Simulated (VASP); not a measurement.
# KCdF3 (Imma) in VASP: single point with PBEsol

Aim: the single point of KCdF3 with PBEsol.

Program: VASP 6.6.1. These are calculated values, not measurements. Logs are shortened: lines on timing, memory, paths and dates and some standing lists are left out, and cuts for length are marked.

## 1. The cell of the first run

It takes space group Imma (No. 74, orthorhombic). Conventional cell: a = 6.116 Å, b = 8.598 Å, c = 6.174 Å, α = 90.00°, β = 90.00°, γ = 90.00°. K (site symmetry mm2) has 12 F at 2.61 to 3.56 Å and 8 Cd at 3.69 to 3.83 Å within 3.9 Å. Cd (site symmetry 2/m) has 6 F at 2.22 Å within 2.9 Å. Within 2.9 Å of F (site symmetry 2) lie 2 Cd at 2.22 Å and 2 K at 2.72 Å. Within 2.9 Å of F (site symmetry mm2) lie 2 Cd at 2.22 Å and 1 K at 2.61 Å.

## 2. Single point, PBEsol

Contents of INCAR:

```
ALGO = Normal
EDIFF = 1E-6
ENCUT = 520
GGA = PS
ISIF = 2
ISMEAR = 0
LASPH = T
LCHARG = F
LREAL = F
LWAVE = F
NBANDS = 53
NELM = 100
PREC = Accurate
SIGMA = 0.01
```

Contents of KPOINTS:

```
k-points
0
Gamma
  6 6 6
```

Contents of POSCAR:

```
KCdF3
1.0
    4.3248425968      4.3248425968      0.0000000000
    4.3452914787     -0.0204488820      4.2989300452
    4.3452914787     -0.0204488820     -4.2989300452
K Cd F
2 2 6
Direct
    0.0139156765     -0.0139156765     -0.0139156765
   -0.0139156765      0.5139156765      0.5139156765
    0.5000000000      0.2500000000      0.7500000000
    0.5000000000      0.7500000000      0.2500000000
    0.5000000000      0.5511886820     -0.0511886820
    0.5000000000     -0.0511886820      0.5511886820
    0.0000000000      0.5511886820     -0.0511886820
    0.0000000000     -0.0511886820      0.5511886820
    0.4092675121      0.0907324879      1.0907324879
    0.5907324879      0.4092675121      0.4092675121
```

Potentials or basis: VASP PAW PBE potentials, release 64 (K_sv, Cd, F).

The run is started by

```bash
$ cat potpaw_PBE.64/K_sv/POTCAR potpaw_PBE.64/Cd/POTCAR potpaw_PBE.64/F/POTCAR > POTCAR
$ mpirun -np 1 vasp_std > vasp.out
```

OUTCAR:

```text
EDIFF = 1E-6
   ENCUT = 520
   GGA = PS
   ISIF = 2
   ISMEAR = 0
   LASPH = T
   LREAL = F
   NELM = 100
   PREC = Accurate

 ion  position               nearest neighbor table
   1  0.014  0.986  0.986-  10 2.61   8 2.72   7 2.72   6 2.72   5 2.72   4 3.69   3 3.69   4 3.74
                             3 3.74   3 3.74   4 3.74
   2  0.986  0.514  0.514-   9 2.61   8 2.72   7 2.72   6 2.72   5 2.72   4 3.69   3 3.69   4 3.74
                             3 3.74   4 3.74   3 3.74
   3  0.500  0.250  0.750-   5 2.22   6 2.22   8 2.22   7 2.22  10 2.22   9 2.22   2 3.69   1 3.69
                             2 3.74   1 3.74   2 3.74   1 3.74
   4  0.500  0.750  0.250-   5 2.22   6 2.22   7 2.22   8 2.22  10 2.22   9 2.22   2 3.69   1 3.69
                             2 3.74   1 3.74   2 3.74   1 3.74
   5  0.500  0.551  0.949-   3 2.22   4 2.22   1 2.72   2 2.72
   6  0.500  0.949  0.551-   3 2.22   4 2.22   1 2.72   2 2.72
   7  0.000  0.551  0.949-   3 2.22   4 2.22   1 2.72   2 2.72
   8  0.000  0.949  0.551-   4 2.22   3 2.22   1 2.72   2 2.72
   9  0.409  0.091  0.091-   3 2.22   4 2.22   2 2.61
  10  0.591  0.409  0.409-   3 2.22   4 2.22   1 2.61

  LATTYP: Found a body centered orthorhombic cell.
 ALAT       =     6.1162510555
 B/A-ratio  =     1.0094564745
 C/A-ratio  =     1.4057402177

  Lattice vectors:

 A1 = (   4.3452914787,  -0.0204488820,   4.2989300452)
 A2 = (  -4.3452914787,   0.0204488820,   4.2989300452)
 A3 = (   0.0204488819,  -4.3452914788,  -4.2989300452)

Analysis of symmetry for initial positions (statically):
=====================================================================
 Subroutine PRICEL returns:
 Original cell was already a primitive cell.

 Routine SETGRP: Setting up the symmetry group for a
 body centered orthorhombic supercell.

 Subroutine GETGRP returns: Found  8 space group operations
 (whereof  4 operations were pure point group operations)
 out of a pool of  8 trial point group operations.

The static configuration has the point symmetry C_2v.
 The point group associated with its full space group is D_2h.

Analysis of symmetry for dynamics (positions and initial velocities):
=====================================================================
 Subroutine PRICEL returns:
 Original cell was already a primitive cell.

 Routine SETGRP: Setting up the symmetry group for a
 body centered orthorhombic supercell.

 Subroutine GETGRP returns: Found  8 space group operations
 (whereof  4 operations were pure point group operations)
 out of a pool of  8 trial point group operations.

The dynamic configuration has the point symmetry C_2v.
 The point group associated with its full space group is D_2h.

 Subroutine INISYM returns: Found  8 space group operations
 (whereof  4 operations are pure point group operations),
 and found     1 'primitive' translations

----------------------------------------------------------------------------------------

                                     Primitive cell

  volume of cell :     162.3374

  direct lattice vectors                    reciprocal lattice vectors
     4.324842597  4.324842597  0.000000000     0.001083032  0.230139256  0.000000000
     4.345291479 -0.020448882  4.298930045     0.114528112 -0.114528112  0.116308010
     4.345291479 -0.020448882 -4.298930045     0.114528112 -0.114528112 -0.116308010

  length of vectors
     6.116251056  6.112509773  6.112509773     0.230141804  0.199401429  0.199401429

  position of ions in fractional coordinates (direct lattice)
     0.013915676  0.986084324  0.986084324
     0.986084324  0.513915676  0.513915676
     0.500000000  0.250000000  0.750000000
     0.500000000  0.750000000  0.250000000
     0.500000000  0.551188682  0.948811318
     0.500000000  0.948811318  0.551188682
     0.000000000  0.551188682  0.948811318
     0.000000000  0.948811318  0.551188682
     0.409267512  0.090732488  0.090732488
     0.590732488  0.409267512  0.409267512

  ion indices of the primitive-cell ions
   primitive index   ion index
                 1           1
                 2           2
                 3           3
                 4           4
                 5           5
                 6           6
                 7           7
                 8           8
                 9           9
                10          10

----------------------------------------------------------------------------------------

 KPOINTS: k-points

Automatic generation of k-mesh.
 Grid dimensions read from file:
 generate k-points for:    6    6    6

 Generating k-lattice:

  Cartesian coordinates                     Fractional coordinates (reciprocal lattice)
     0.000180505  0.038356543  0.000000000     0.166666667  0.000000000  0.000000000
     0.019088019 -0.019088019  0.019384668     0.000000000  0.166666667  0.000000000
     0.019088019 -0.019088019 -0.019384668     0.000000000  0.000000000  0.166666667

  Length of vectors
     0.038356967  0.033233572  0.033233572

  Shift w.r.t. Gamma in fractional coordinates (k-lattice)
     0.000000000  0.000000000  0.000000000

 Subroutine IBZKPT returns following result:
 ===========================================

 Found     46 irreducible k-points:

 Following reciprocal coordinates:
            Coordinates               Weight
  0.000000  0.000000  0.000000      1.000000
  0.166667  0.000000  0.000000      4.000000
  0.333333  0.000000  0.000000      4.000000
  0.500000  0.000000  0.000000      2.000000
  0.000000  0.166667 -0.000000      4.000000
  0.166667  0.166667 -0.000000      4.000000
[... 16 lines left out ...]
  0.500000  0.166667  0.166667      4.000000
 -0.333333  0.166667  0.166667      4.000000
 [... further k-points ...]
   k-points           NKPTS =     46   k-points in BZ     NKDIM =     46   number of bands    NBANDS=     53
   number of dos      NEDOS =    301   number of ions     NIONS =     10
   total plane-waves  NPLWV = 110592
   dimension x,y,z NGX =    48 NGY =   48 NGZ =   48
   dimension x,y,z NGXF=    96 NGYF=   96 NGZF=   96
   ions per type =               2   2   6
   NGX,Y,Z   is equivalent  to a cutoff of  13.05, 13.05, 13.05 a.u.
   NGXF,Y,Z  is equivalent  to a cutoff of  26.09, 26.11, 26.11 a.u.
 SYSTEM =  unknown system
   PREC   = accura    normal or accurate (medium, high low for compatibility)
   ISTART =      0    job   : 0-new  1-cont  2-samecut
   ICHARG =      2    charge: 1-file 2-atom 10-const
   ISPIN  =      1    spin polarized calculation?
   LNONCOLLINEAR =      F non collinear calculations
   LSORBIT =      F    spin-orbit coupling
   LASPH  =      T    aspherical Exc in radial PAW
   ENCUT  =  520.0 eV  38.22 Ry    6.18 a.u.  11.37 11.37 11.37*2*pi/ulx,y,z
   NELM   =    100;   NELMIN=  2; NELMDL= -5     # of ELM steps
   EDIFF  = 0.1E-05   stopping-criterion for ELM
   LREAL  =      F    real-space projection
   EDIFFG = 0.1E-04   stopping-criterion for IOM
   NSW    =      0    number of steps for IOM
   IBRION =     -1    ionic relax: 0-MD 1-quasi-New 2-CG
   NFREE  =      0    steps in history (QN), initial steepest desc. (CG)
   ISIF   =      2    stress and relaxation
   ISYM   =      2    0-nonsym 1-usesym 2-fastsym
   POTIM  = 0.5000    time-step for ionic-motion
   TEBEG  =    0.0;   TEEND  =   0.0 temperature during run
   PSTRESS=    0.0 pullay stress
   NELECT =      84.0000    total number of electrons
   NUPDOWN=      -1.0000    fix difference up-down
   EMIN   =  10.00;   EMAX   =-10.00  energy-range for DOS
   EFERMI =   0.00;   METHOD = LEGACY
   ISMEAR =     0;   SIGMA  =   0.01  broadening in eV -4-tet -1-fermi 0-gaus
   EFERMI_NEDOS =   21; number of points for ismear=-14 and -15
   IALGO  =     38    algorithm
   IMIX   =      4    mixing-type and parameters
     AMIX     =   0.40;   BMIX     =  1.00
     AMIX_MAG =   1.60;   BMIX_MAG =  1.00
  volume/ion in A,a.u.               =      16.23       109.55
  Fermi-wavevector in a.u.,A,eV,Ry     =   1.314302  2.483670 23.502553  1.727389
  Thomas-Fermi vector in A             =   2.444564
   LORBIT       =      0    0 simple, 1 ext, 2 COOP (PROOUT), +10 PAW based schemes
   GGA     = PS    functional components
   LHFCALC =     F    Hartree Fock is set to
   AEXX    =    0.0000 exact exchange contribution
   IVDW    =     0    specifies the selected vdW correction
   LEPSILON=     F    determine dielectric tensor
   LRPA    =     F    only Hartree local field effects (RPA)
 non-spin polarized calculation
 Gauss-broadening in eV      SIGMA  =   0.01
  energy-cutoff  :      520.00
  volume of cell :      162.34
 maximum number of plane-waves:      4400
 NGX is ok and might be reduce to    48
   NGX = 23   NGY = 23   NGZ = 23

 number of electron      83.9999959 magnetization

 Free energy of the ion-electron system (eV)
  ---------------------------------------------------
  ext. energy  EPLUGINS =         0.00000000
  ---------------------------------------------------
  free energy    TOTEN  =       -40.56854534 eV

  energy without entropy =      -40.56854534  energy(sigma->0) =      -40.56854534

 E-fermi :  -1.7437     XC(G=0):  -9.4242

 val. band max:       -1.7934934071   @ k =   0.0000   0.0000   0.0000
 cond. band min:       1.3922992827   @ k =   0.0000   0.0000   0.0000
 fundamental gap:      3.1857926898
 Fermi energy:        -1.7436803772

 k-point     1 :       0.0000    0.0000    0.0000
  band No.  band energies     occupation
      1     -28.4631      2.00000
      2     -28.4384      2.00000
      3     -22.3798      2.00000
      4     -22.1606      2.00000
      5     -22.1394      2.00000
      6     -22.1123      2.00000
[... 45 lines left out ...]
     52       9.3091      0.00000
     53       9.5671      0.00000

 k-point     2 :       0.1667    0.0000    0.0000
  band No.  band energies     occupation
      1     -28.4606      2.00000
      2     -28.4402      2.00000
      3     -22.3613      2.00000
      4     -22.1704      2.00000
      5     -22.1424      2.00000
      6     -22.1245      2.00000
[... 45 lines left out ...]
     52       9.0221      0.00000
     53       9.1786      0.00000
[... 1174 lines left out ...]
     52       8.9617      0.00000
     53       9.0138      0.00000

 k-point    24 :      -0.3333    0.1667    0.1667
  band No.  band energies     occupation
      1     -28.4511      2.00000
      2     -28.4475      2.00000
      3     -22.2779      2.00000
      4     -22.2515      2.00000
      5     -22.1542      2.00000
      6     -22.1294      2.00000
[... 45 lines left out ...]
     52       9.0489      0.00000
     53       9.2255      0.00000

 [... further k-points ...]
[... 5 lines left out ...]
  --------------------------------------------------------------------------------------
  -------------------------------------------------------------------------------------
  Total        0.5379102      0.5379102      0.5219387     -0.0470728      0.0000000      0.0000000
  in kB        5.3088663      5.3088663      5.1512368     -0.4645812      0.0000000      0.0000000
  external PRESSURE =       5.2563231 kB  Pullay stress =       0.0000000 kB

 VOLUME and BASIS-vectors are now :
 -----------------------------------------------------------------------------
  energy-cutoff  :      520.00
  volume of cell :      162.34
      direct lattice vectors                 reciprocal lattice vectors
     4.324842597  4.324842597  0.000000000     0.001083032  0.230139256  0.000000000
     4.345291479 -0.020448882  4.298930045     0.114528112 -0.114528112  0.116308010
     4.345291479 -0.020448882 -4.298930045     0.114528112 -0.114528112 -0.116308010

 POSITION                                       TOTAL-FORCE (eV/Angst)
 -----------------------------------------------------------------------------------
      8.62983      0.01985      0.00000         0.001870     -0.001870     -0.000000
      8.73089      4.24364      0.00000        -0.001870      0.001870     -0.000000
      6.50771      2.14197     -2.14947        -0.000000     -0.000000     -0.000000
      6.50771      2.14197      2.14947        -0.000000     -0.000000     -0.000000
      8.68036      2.13175     -1.70935        -0.000000     -0.000000      0.019719
      8.68036      2.13175      1.70935        -0.000000     -0.000000     -0.019719
      6.51794     -0.03067     -1.70935        -0.000000     -0.000000      0.019719
      6.51794     -0.03067      1.70935        -0.000000     -0.000000     -0.019719
      2.55854      1.76631      0.00000         0.017989     -0.017989     -0.000000
      6.11160      2.53809      0.00000        -0.017989      0.017989     -0.000000
 -----------------------------------------------------------------------------------
    total drift:                                0.000000      0.000000     -0.000000

  FREE ENERGIE OF THE ION-ELECTRON SYSTEM (eV)
  ---------------------------------------------------
  free  energy   TOTEN  =       -40.5685453413 eV

  energy  without entropy=      -40.5685453413  energy(sigma->0) =      -40.56854534
```

Run time: 5.4 min. Hardware: 1 thread of Intel Xeon Platinum 8488C (Sapphire Rapids), shared host; peak memory 0.52 GiB.

What came out:

| Property | Result |
| --- | --- |
| Free energy | -40.5685 eV |
| Pressure | 0.5 GPa |
| Largest force | 0.025 eV/Å |
| Band gap on the k mesh | 3.19 eV |

Forces on the atoms (eV/Å):
```
K    0.002 -0.002  0.000
K   -0.002  0.002  0.000
Cd   0.000  0.000  0.000
Cd   0.000  0.000  0.000
F    0.000  0.000  0.020
F    0.000  0.000 -0.020
F    0.000  0.000  0.020
F    0.000  0.000 -0.020
F    0.018 -0.018  0.000
F   -0.018  0.018  0.000
```

Levels at points of the mesh, in eV from the valence-band top:
```
           k point  band 38  band 39  band 40  band 41  band 42  band 43  band 44  band 45  band 46  band 47
(0.00, 0.00, 0.00)    -1.39    -1.28    -1.27    -0.01     0.00     3.19     7.90     8.16     8.28     8.55
(0.50, 0.00, 0.00)    -1.44    -1.28    -1.19    -0.87    -0.01     5.56     6.92     7.25     8.60     8.93
(0.00, 0.50, 0.00)    -1.35    -0.97    -0.92    -0.90    -0.88     5.44     5.45     8.80     9.01     9.20
(0.50, 0.50, 0.00)    -1.40    -1.01    -1.01    -0.91    -0.91     5.45     5.45     8.94     8.94     9.42
(0.00, 0.50, 0.50)    -1.28    -1.23    -1.11    -0.96    -0.01     5.58     7.00     7.51     8.66     8.81
```

Caveat: the PAW data sets were made with another functional, which shifts forces and pressure a little. A k mesh can miss the band edges.
